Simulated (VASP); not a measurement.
# LuHCl (R-3m) in VASP: notebook, part 2 of 2

VASP 6.6.1.

## Step 3: Single point, r2SCAN

Input file POSCAR:

```
LuHCl
1.0
    1.8124050000      1.0463925146      9.1745710000
   -1.8124050000      1.0463925146      9.1745710000
    0.0000000000     -2.0927850293      9.1745710000
Lu H Cl
2 2 2
Direct
    0.1197720000      0.1197720000      0.1197720000
    0.8802280000      0.8802280000      0.8802280000
    0.1961850000      0.1961850000      0.1961850000
    0.8038150000      0.8038150000      0.8038150000
    0.6075023333      0.6075023333      0.6075023333
    0.3924976667      0.3924976667      0.3924976667
```

Input file INCAR.step1:

```
SYSTEM = LuHCl
PREC = Accurate
ENCUT = 660
ISMEAR = -1
SIGMA = 0.1
LREAL = .False.
LASPH = .True.
NELM = 120
NBANDS = 42
GGA = PE
ALGO = Normal
EDIFF = 1E-5
LWAVE = .True.
LCHARG = .False.
GGA_COMPAT = .False.
```

Input file INCAR.step2:

```
SYSTEM = LuHCl
PREC = Accurate
ENCUT = 660
EDIFF = 1E-6
ISMEAR = -1
SIGMA = 0.1
LREAL = .False.
LASPH = .True.
NELM = 120
ALGO = Normal
ISIF = 2
LWAVE = .False.
LCHARG = .True.
METAGGA = R2SCAN
LMIXTAU = .True.
LELF = .True.
LVHAR = .True.
NBANDS = 42
ISTART = 1
GGA_COMPAT = .False.
```

Input file KPOINTS:

```
regular mesh
0
Gamma
  9 9 9
  0 0 0
```

Potentials or basis: VASP PAW PBE potentials, release 64 (Lu, H, Cl).

Started as:

```bash
> cat potpaw_PBE.64/Lu/POTCAR potpaw_PBE.64/H/POTCAR potpaw_PBE.64/Cl/POTCAR > POTCAR
> cp INCAR.step1 INCAR
> mpirun -np 1 vasp_std > vasp.out
> cp INCAR.step2 INCAR
> mpirun -np 1 vasp_std > vasp.out
```

OUTCAR:

```text
SYSTEM = LuHCl
   PREC = Accurate
   ENCUT = 660
   EDIFF = 1E-6
   ISMEAR = -1
   LREAL = .False.
   LASPH = .True.
   NELM = 120
   ISIF = 2
   METAGGA = R2SCAN
   ISTART = 1

 ion  position               nearest neighbor table
   1  0.120  0.120  0.120-   3 2.10   4 2.15   4 2.15   4 2.15   6 2.68   6 2.68   6 2.68   2 3.32
                             2 3.32   2 3.32
   2  0.880  0.880  0.880-   4 2.10   3 2.15   3 2.15   3 2.15   5 2.68   5 2.68   5 2.68   1 3.32
                             1 3.32   1 3.32
   3  0.196  0.196  0.196-   1 2.10   2 2.15   2 2.15   2 2.15
   4  0.804  0.804  0.804-   2 2.10   1 2.15   1 2.15   1 2.15
   5  0.608  0.608  0.608-   2 2.68   2 2.68   2 2.68
   6  0.392  0.392  0.392-   1 2.68   1 2.68   1 2.68

  LATTYP: Found a trigonal (rhomboedric) cell.
 ALAT       =     9.4102339085
 COS(alpha) =     0.9258109754

  Lattice vectors:

 A1 = (   1.8124050000,   1.0463925146,   9.1745710000)
 A2 = (  -1.8124050000,   1.0463925146,   9.1745710000)
 A3 = (   0.0000000000,  -2.0927850293,   9.1745710000)

Analysis of symmetry for initial positions (statically):
[... 182 lines left out ...]
 val. band max:        4.3367689827   @ k =   0.4444   0.3333   0.3333
 cond. band min:       4.5764921051   @ k =   0.4444  -0.0000   0.0000
 fundamental gap:      0.2397231224
 Fermi energy:         4.5000848597

 k-point     1 :       0.0000    0.0000    0.0000
  band No.  band energies     occupation
      1     -54.8508      2.00000
      2     -54.8234      2.00000
      3     -25.1769      2.00000
      4     -24.8357      2.00000
      5     -24.7955      2.00000
      6     -24.7955      2.00000
[... 1069 lines left out ...]
     41       9.0378      0.00000
     42       9.3247      0.00000

 [... further k-points ...]

------------------------ aborting loop because EDIFF is reached ----------------------------------------

  FORCE on cell =-STRESS in cart. coord.  units (eV):
  Direction    XX          YY          ZZ          XY          YZ          ZX
  --------------------------------------------------------------------------------------
  -------------------------------------------------------------------------------------
  Total        0.5789919      0.5789919      0.9876768      0.0000000     -0.0000000      0.0000000
  in kB        8.8857926      8.8857926     15.1578833      0.0000000     -0.0000000      0.0000000
  external PRESSURE =      10.9764895 kB  Pullay stress =       0.0000000 kB

 VOLUME and BASIS-vectors are now :
 -----------------------------------------------------------------------------
  energy-cutoff  :      660.00
  volume of cell :      104.40
      direct lattice vectors                 reciprocal lattice vectors
     1.812405000  1.046392515  9.174571000     0.275876529  0.159277388  0.036332307
    -1.812405000  1.046392515  9.174571000    -0.275876529  0.159277388  0.036332307
     0.000000000 -2.092785029  9.174571000     0.000000000 -0.318554776  0.036332307

 POSITION                                       TOTAL-FORCE (eV/Angst)
 -----------------------------------------------------------------------------------
      0.00000     -0.00000      3.29657         0.000000      0.000000     -0.050944
      0.00000     -0.00000     24.22714         0.000000     -0.000000      0.050944
      0.00000     -0.00000      5.39974         0.000000     -0.000000      0.014351
      0.00000     -0.00000     22.12397         0.000000      0.000000     -0.014351
      0.00000     -0.00000     16.72072         0.000000     -0.000000      0.128296
      0.00000     -0.00000     10.80299         0.000000      0.000000     -0.128296
 -----------------------------------------------------------------------------------
    total drift:                                0.000000      0.000000     -0.000000

  FREE ENERGIE OF THE ION-ELECTRON SYSTEM (eV)
  ---------------------------------------------------
  free  energy   TOTEN  =      -104.4962061376 eV

  energy  without entropy=     -104.4770274678  energy(sigma->0) =     -104.48661680
```

OUTCAR.step1:

```text
SYSTEM = LuHCl
   PREC = Accurate
   ENCUT = 660
   ISMEAR = -1
   LREAL = .False.
   LASPH = .True.
[... 1318 lines left out ...]
      0.00000     -0.00000     22.12397         0.000000      0.000000     -0.006050
      0.00000     -0.00000     16.72072         0.000000     -0.000000      0.165864
      0.00000     -0.00000     10.80299         0.000000      0.000000     -0.165864
 -----------------------------------------------------------------------------------
    total drift:                                0.000000      0.000000     -0.000000

  FREE ENERGIE OF THE ION-ELECTRON SYSTEM (eV)
  ---------------------------------------------------
  free  energy   TOTEN  =       -27.5128057903 eV

  energy  without entropy=      -27.4887876094  energy(sigma->0) =      -27.50079670
```

OSZICAR.step1:

```text
N       E                     dE             d eps       ncg     rms          rms(c)
DAV:   1     0.596500525342E+03    0.59650E+03   -0.29552E+04 10596   0.570E+03
DAV:   2     0.739675240449E+02   -0.52253E+03   -0.49318E+03  8332   0.803E+02
DAV:   3    -0.177193364776E+02   -0.91687E+02   -0.88622E+02  7810   0.192E+02
DAV:   4    -0.285744349500E+02   -0.10855E+02   -0.10753E+02 11280   0.567E+01
DAV:   5    -0.291122819353E+02   -0.53785E+00   -0.53603E+00 11088   0.109E+01    0.110E+01
DAV:   6    -0.278196445735E+02    0.12926E+01   -0.20849E+00 11634   0.292E+01    0.566E+00
DAV:   7    -0.274922369557E+02    0.32741E+00   -0.23189E+00 10536   0.105E+01    0.176E+00
DAV:   8    -0.275106478499E+02   -0.18411E-01   -0.26198E-01 11308   0.518E+00    0.100E+00
DAV:   9    -0.275109163082E+02   -0.26846E-03   -0.33967E-02  9720   0.122E+00    0.503E-01
DAV:  10    -0.275123588239E+02   -0.14425E-02   -0.87403E-03 10856   0.111E+00    0.185E-01
DAV:  11    -0.275126671591E+02   -0.30834E-03   -0.18190E-03  9584   0.250E-01    0.121E-01
DAV:  12    -0.275127698112E+02   -0.10265E-03   -0.19852E-04 11230   0.352E-01    0.212E-02
DAV:  13    -0.275128062881E+02   -0.36477E-04   -0.25820E-04  9420   0.102E-01    0.298E-02
DAV:  14    -0.275128057903E+02    0.49778E-06   -0.33032E-05  7968   0.556E-02
   1 F= -.27512806E+02 E0= -.27500797E+02  d E =-.240182E-01
```

Wall time 2 h (1 thread of Intel Xeon 6975P-C (Granite Rapids), shared host); peak memory 1.5 GiB.

Results:

- Free energy: -104.4962 eV
- Pressure: 1.1 GPa
- Largest force: 0.128 eV/Å
- Band gap on the k mesh: zero (bands 33 and 34 overlap by 0.48 eV)

Forces on the atoms (eV/Å):
```
Lu   0.000  0.000 -0.051
Lu   0.000  0.000  0.051
H    0.000  0.000  0.014
H    0.000  0.000 -0.014
Cl   0.000  0.000  0.128
Cl   0.000  0.000 -0.128
```

Caveat: the PAW data sets were made with another functional, which shifts forces and pressure a little; spin-orbit coupling is left out, which moves the levels of the heavy elements.

The gap in the log of VASP goes by the Fermi energy; the results here count the filled bands.